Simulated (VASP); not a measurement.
# TiIN (Pmmn) in VASP: single point with r2SCAN

Aim: the single point of TiIN with r2SCAN.

Program: VASP 6.6.1. These are calculated values, not measurements. Logs are shortened: lines on timing, memory, paths and dates and some standing lists are left out, and cuts for length are marked.

## (1) The cell of the first run

The structure is orthorhombic, space group Pmmn (No. 59). The conventional cell has a = 3.564 Å, b = 3.996 Å, c = 9.080 Å, α = 90.00°, β = 90.00°, γ = 90.00°. N (site symmetry mm2) has 4 Ti at 2.04 to 2.05 Å and 4 N at 2.73 Å within 2.8 Å. Ti (site symmetry mm2) has 4 N at 2.04 to 2.05 Å and 2 I at 2.78 Å within 2.8 Å. Within 3.8 Å of I (site symmetry mm2) lie 2 Ti at 2.78 Å and 5 N at 3.13 to 3.72 Å and 2 I at 3.56 Å.

## (2) Single point, r2SCAN

Input file POSCAR:

```
TiIN
1.0
    3.9962309700      0.0000000000      0.0000000000
    0.0000000000      3.5642608100      0.0000000000
    0.0000000000      0.0000000000      9.0804994500
N Ti I
2 2 2
Direct
    0.0000000000      0.0000000000      0.9700000000
    0.5000000000      0.5000000000      0.0300000000
    0.0000000000      0.5000000000      0.0800000000
    0.5000000000      0.0000000000      0.9200000000
    0.0000000000      0.0000000000      0.3150000000
    0.5000000000      0.5000000000      0.6850000000
```

Input file INCAR.step1:

```
PREC = Accurate ; ENCUT = 520
ISMEAR = -1 ; SIGMA = 0.1
LREAL = F ; LASPH = T
NELM = 80 ; NBANDS = 33
GGA = PE ; ALGO = Normal
EDIFF = 1E-4 ; LWAVE = T
LCHARG = F
```

Input file INCAR.step2:

```
PREC = Accurate ; ENCUT = 520
EDIFF = 1E-6 ; ISMEAR = -1
SIGMA = 0.1 ; LREAL = F
LASPH = T ; NELM = 80
ALGO = Normal ; ISIF = 2
LWAVE = F ; LCHARG = F
METAGGA = R2SCAN ; LMIXTAU = T
NBANDS = 33 ; ISTART = 1
```

Input file KPOINTS:

```
regular mesh
0
Gamma
  7 7 3
```

Potentials or basis: VASP PAW PBE potentials, release 64 (N, Ti_sv, I).

Command:

```
cat potpaw_PBE.64/N/POTCAR potpaw_PBE.64/Ti_sv/POTCAR potpaw_PBE.64/I/POTCAR > POTCAR
cp INCAR.step1 INCAR
mpirun -np 1 vasp_std > vasp.out
cp INCAR.step2 INCAR
mpirun -np 1 vasp_std > vasp.out
```

OUTCAR:

```text
PREC = Accurate
   ENCUT = 520
   EDIFF = 1E-6
   ISMEAR = -1
   LREAL = F
   LASPH = T
   NELM = 80
   ISIF = 2
   METAGGA = R2SCAN
   ISTART = 1

 ion  position               nearest neighbor table
   1  0.000  0.000  0.970-   3 2.04   3 2.04   4 2.05   4 2.05
   2  0.500  0.500  0.030-   4 2.04   4 2.04   3 2.05   3 2.05
   3  0.000  0.500  0.080-   1 2.04   1 2.04   2 2.05   2 2.05   5 2.78   5 2.78
   4  0.500  0.000  0.920-   2 2.04   2 2.04   1 2.05   1 2.05   6 2.78   6 2.78
   5  0.000  0.000  0.315-   3 2.78   3 2.78
   6  0.500  0.500  0.685-   4 2.78   4 2.78

  LATTYP: Found a simple orthorhombic cell.
 ALAT       =     3.5642608100
 B/A-ratio  =     1.1211948797
 C/A-ratio  =     2.5476529171

  Lattice vectors:

 A1 = (   0.0000000000,  -3.5642608100,   0.0000000000)
 A2 = (   3.9962309700,   0.0000000000,   0.0000000000)
 A3 = (   0.0000000000,   0.0000000000,   9.0804994500)

Analysis of symmetry for initial positions (statically):
=====================================================================
 Subroutine PRICEL returns:
 Original cell was already a primitive cell.

 Routine SETGRP: Setting up the symmetry group for a
 simple orthorhombic supercell.

 Subroutine GETGRP returns: Found  8 space group operations
 (whereof  4 operations were pure point group operations)
 out of a pool of  8 trial point group operations.

The static configuration has the point symmetry C_2v.
 The point group associated with its full space group is D_2h.

Analysis of symmetry for dynamics (positions and initial velocities):
=====================================================================
 Subroutine PRICEL returns:
 Original cell was already a primitive cell.

 Routine SETGRP: Setting up the symmetry group for a
 simple orthorhombic supercell.

 Subroutine GETGRP returns: Found  8 space group operations
 (whereof  4 operations were pure point group operations)
 out of a pool of  8 trial point group operations.

The dynamic configuration has the point symmetry C_2v.
 The point group associated with its full space group is D_2h.

 Subroutine INISYM returns: Found  8 space group operations
 (whereof  4 operations are pure point group operations),
 and found     1 'primitive' translations

----------------------------------------------------------------------------------------

                                     Primitive cell

  volume of cell :     129.3391

  direct lattice vectors                    reciprocal lattice vectors
     3.996230970  0.000000000  0.000000000     0.250235787  0.000000000  0.000000000
     0.000000000  3.564260810  0.000000000     0.000000000  0.280563083  0.000000000
     0.000000000  0.000000000  9.080499450     0.000000000  0.000000000  0.110126101

  length of vectors
     3.996230970  3.564260810  9.080499450     0.250235787  0.280563083  0.110126101

  position of ions in fractional coordinates (direct lattice)
     0.000000000  0.000000000  0.970000000
     0.500000000  0.500000000  0.030000000
     0.000000000  0.500000000  0.080000000
     0.500000000  0.000000000  0.920000000
     0.000000000  0.000000000  0.315000000
     0.500000000  0.500000000  0.685000000

  ion indices of the primitive-cell ions
   primitive index   ion index
                 1           1
                 2           2
                 3           3
                 4           4
                 5           5
                 6           6

----------------------------------------------------------------------------------------

 KPOINTS: regular mesh

Automatic generation of k-mesh.
 Grid dimensions read from file:
 generate k-points for:    7    7    3

 Generating k-lattice:

  Cartesian coordinates                     Fractional coordinates (reciprocal lattice)
     0.035747970  0.000000000  0.000000000     0.142857143  0.000000000  0.000000000
     0.000000000  0.040080440  0.000000000     0.000000000  0.142857143  0.000000000
     0.000000000  0.000000000  0.036708700     0.000000000  0.000000000  0.333333333

  Length of vectors
     0.035747970  0.040080440  0.036708700

  Shift w.r.t. Gamma in fractional coordinates (k-lattice)
     0.000000000  0.000000000  0.000000000

 Subroutine IBZKPT returns following result:
 ===========================================

 Found     32 irreducible k-points:

 Following reciprocal coordinates:
            Coordinates               Weight
  0.000000  0.000000  0.000000      1.000000
  0.142857  0.000000  0.000000      2.000000
  0.285714  0.000000  0.000000      2.000000
  0.428571  0.000000  0.000000      2.000000
  0.000000  0.142857  0.000000      2.000000
  0.142857  0.142857  0.000000      4.000000
[... 16 lines left out ...]
  0.285714  0.142857  0.333333      8.000000
  0.428571  0.142857  0.333333      8.000000
 [... further k-points ...]
   k-points           NKPTS =     32   k-points in BZ     NKDIM =     32   number of bands    NBANDS=     33
   number of dos      NEDOS =    301   number of ions     NIONS =      6
   total plane-waves  NPLWV =  58800
   dimension x,y,z NGX =    30 NGY =   28 NGZ =   70
   dimension x,y,z NGXF=    60 NGYF=   56 NGZF=  140
   ions per type =               2   2   2
   NGX,Y,Z   is equivalent  to a cutoff of  12.48, 13.06, 12.82 a.u.
   NGXF,Y,Z  is equivalent  to a cutoff of  24.96, 26.12, 25.63 a.u.
 SYSTEM =  unknown system
   PREC   = accura    normal or accurate (medium, high low for compatibility)
   ISTART =      1    job   : 0-new  1-cont  2-samecut
   ICHARG =      0    charge: 1-file 2-atom 10-const
   ISPIN  =      1    spin polarized calculation?
   LNONCOLLINEAR =      F non collinear calculations
   LSORBIT =      F    spin-orbit coupling
   LASPH  =      T    aspherical Exc in radial PAW
   ENCUT  =  520.0 eV  38.22 Ry    6.18 a.u.   7.43  6.63 16.88*2*pi/ulx,y,z
   NELM   =     80;   NELMIN=  2; NELMDL=  0     # of ELM steps
   EDIFF  = 0.1E-05   stopping-criterion for ELM
   LREAL  =      F    real-space projection
   EDIFFG = 0.1E-04   stopping-criterion for IOM
   NSW    =      0    number of steps for IOM
   IBRION =     -1    ionic relax: 0-MD 1-quasi-New 2-CG
   NFREE  =      0    steps in history (QN), initial steepest desc. (CG)
   ISIF   =      2    stress and relaxation
   ISYM   =      2    0-nonsym 1-usesym 2-fastsym
   POTIM  = 0.5000    time-step for ionic-motion
   TEBEG  =    0.0;   TEEND  =   0.0 temperature during run
   PSTRESS=    0.0 pullay stress
   NELECT =      48.0000    total number of electrons
   NUPDOWN=      -1.0000    fix difference up-down
   EMIN   =  10.00;   EMAX   =-10.00  energy-range for DOS
   EFERMI =   0.00;   METHOD = LEGACY
   ISMEAR =    -1;   SIGMA  =   0.10  broadening in eV -4-tet -1-fermi 0-gaus
   EFERMI_NEDOS =   21; number of points for ismear=-14 and -15
   IALGO  =     38    algorithm
   IMIX   =      4    mixing-type and parameters
     AMIX     =   0.40;   BMIX     =  1.00
     AMIX_MAG =   1.60;   BMIX_MAG =  1.00
  volume/ion in A,a.u.               =      21.56       145.47
  Fermi-wavevector in a.u.,A,eV,Ry     =   1.176464  2.223195 18.831382  1.384068
  Thomas-Fermi vector in A             =   2.312827
   LORBIT       =      0    0 simple, 1 ext, 2 COOP (PROOUT), +10 PAW based schemes
   METAGGA = R2SCAN    functional components
   LHFCALC =     F    Hartree Fock is set to
   AEXX    =    0.0000 exact exchange contribution
   IVDW    =     0    specifies the selected vdW correction
   LEPSILON=     F    determine dielectric tensor
   LRPA    =     F    only Hartree local field effects (RPA)
 non-spin polarized calculation
  energy-cutoff  :      520.00
  volume of cell :      129.34
 maximum number of plane-waves:      3499
 NGX is ok and might be reduce to    30
   NGX = 15   NGY = 13   NGZ = 33

 number of electron      48.0000000 magnetization

 Free energy of the ion-electron system (eV)
  ---------------------------------------------------
  ext. energy  EPLUGINS =         0.00000000
  ---------------------------------------------------
  free energy    TOTEN  =      -101.46069098 eV

  energy without entropy =     -101.45745337  energy(sigma->0) =     -101.45907218

 E-fermi :   4.7640     XC(G=0):  -9.9455

 val. band max:        4.5441640888   @ k =   0.0000   0.0000   0.0000
 cond. band min:       4.9937248251   @ k =   0.0000   0.0000   0.0000
 fundamental gap:      0.4495607364
 Fermi energy:         4.7640250361

 k-point     1 :       0.0000    0.0000    0.0000
  band No.  band energies     occupation
      1     -55.2953      2.00000
      2     -55.2405      2.00000
      3     -30.5749      2.00000
      4     -30.5442      2.00000
      5     -30.4739      2.00000
      6     -30.4609      2.00000
[... 25 lines left out ...]
     32       8.7036      0.00000
     33       9.0255      0.00000

 k-point     2 :       0.1429    0.0000    0.0000
  band No.  band energies     occupation
      1     -55.2924      2.00000
      2     -55.2431      2.00000
      3     -30.5804      2.00000
      4     -30.5652      2.00000
      5     -30.4539      2.00000
      6     -30.4534      2.00000
[... 25 lines left out ...]
     32       9.0236      0.00000
     33       9.1069      0.00000

 k-point     3 :       0.2857    0.0000    0.0000
  band No.  band energies     occupation
      1     -55.2845      2.00000
      2     -55.2503      2.00000
      3     -30.5952      2.00000
      4     -30.5944      2.00000
      5     -30.4324      2.00000
      6     -30.4240      2.00000
[... 25 lines left out ...]
     32       9.2145      0.00000
     33       9.2969      0.00000

 k-point     4 :       0.4286    0.0000    0.0000
  band No.  band energies     occupation
      1     -55.2732      2.00000
      2     -55.2610      2.00000
      3     -30.6110      2.00000
      4     -30.6084      2.00000
      5     -30.4025      2.00000
      6     -30.3997      2.00000
[... 673 lines left out ...]
     32       8.4004      0.00000
     33       9.0786      0.00000

 k-point    23 :       0.2857    0.1429    0.3333
  band No.  band energies     occupation
      1     -55.2820      2.00000
      2     -55.2512      2.00000
      3     -30.5940      2.00000
      4     -30.5882      2.00000
      5     -30.4806      2.00000
      6     -30.3988      2.00000
[... 25 lines left out ...]
     32       8.5846      0.00000
     33       9.4365      0.00000

 k-point    24 :       0.4286    0.1429    0.3333
  band No.  band energies     occupation
      1     -55.2718      2.00000
      2     -55.2608      2.00000
      3     -30.6071      2.00000
      4     -30.6068      2.00000
      5     -30.4553      2.00000
      6     -30.4274      2.00000
[... 25 lines left out ...]
     32       8.7082      0.00000
     33       9.7547      0.00000

 [... further k-points ...]

------------------------ aborting loop because EDIFF is reached ----------------------------------------

  FORCE on cell =-STRESS in cart. coord.  units (eV):
  Direction    XX          YY          ZZ          XY          YZ          ZX
  --------------------------------------------------------------------------------------
  -------------------------------------------------------------------------------------
  Total       -3.4600402     -1.2509896      1.5087561      0.0000000      0.0000000      0.0000000
  in kB      -42.8609641    -15.4965304     18.6895924      0.0000000      0.0000000      0.0000000
  external PRESSURE =     -13.2226340 kB  Pullay stress =       0.0000000 kB

 VOLUME and BASIS-vectors are now :
 -----------------------------------------------------------------------------
  energy-cutoff  :      520.00
  volume of cell :      129.34
      direct lattice vectors                 reciprocal lattice vectors
     3.996230970  0.000000000  0.000000000     0.250235787  0.000000000  0.000000000
     0.000000000  3.564260810  0.000000000     0.000000000  0.280563083  0.000000000
     0.000000000  0.000000000  9.080499450     0.000000000  0.000000000  0.110126101

 POSITION                                       TOTAL-FORCE (eV/Angst)
 -----------------------------------------------------------------------------------
      0.00000      0.00000      8.80808         0.000000      0.000000     -0.213550
      1.99812      1.78213      0.27241         0.000000      0.000000      0.213550
      0.00000      1.78213      0.72644         0.000000      0.000000     -0.861091
      1.99812      0.00000      8.35406         0.000000      0.000000      0.861091
      0.00000      0.00000      2.86036         0.000000      0.000000      0.405130
      1.99812      1.78213      6.22014         0.000000      0.000000     -0.405130
 -----------------------------------------------------------------------------------
    total drift:                                0.000000      0.000000      0.000000

  FREE ENERGIE OF THE ION-ELECTRON SYSTEM (eV)
  ---------------------------------------------------
  free  energy   TOTEN  =      -101.4606909815 eV

  energy  without entropy=     -101.4574533694  energy(sigma->0) =     -101.45907218
```

Run time: 19 min. Hardware: 1 thread of Intel Xeon 8259CL, shared host; peak memory 0.32 GiB.

Results:

| Quantity | Value |
| --- | --- |
| Free energy | -101.4607 eV |
| Pressure | -1.3 GPa |
| Largest force | 0.861 eV/Å |
| Band gap on the k mesh | 0.45 eV |

Forces on the atoms (eV/Å):
```
N    0.000  0.000 -0.214
N    0.000  0.000  0.214
Ti   0.000  0.000 -0.861
Ti   0.000  0.000  0.861
I    0.000  0.000  0.405
I    0.000  0.000 -0.405
```

Levels at points of the mesh, in eV from the valence-band top:
```csv
k point,band 21,band 22,band 23,band 24,band 25,band 26,band 27,band 28
"(0.00, 0.00, 0.00)",-1.25,-0.74,-0.49,0.00,0.45,1.93,2.28,2.39
```

Caveat: the stress differs along the axes, from -4 to 2 GPa; semilocal functionals underestimate gaps, and a narrow one can read as zero; the PAW data sets were made with another functional, which shifts forces and pressure a little; spin-orbit coupling is left out, which moves the levels of the heavy elements. A k mesh can miss the band edges.
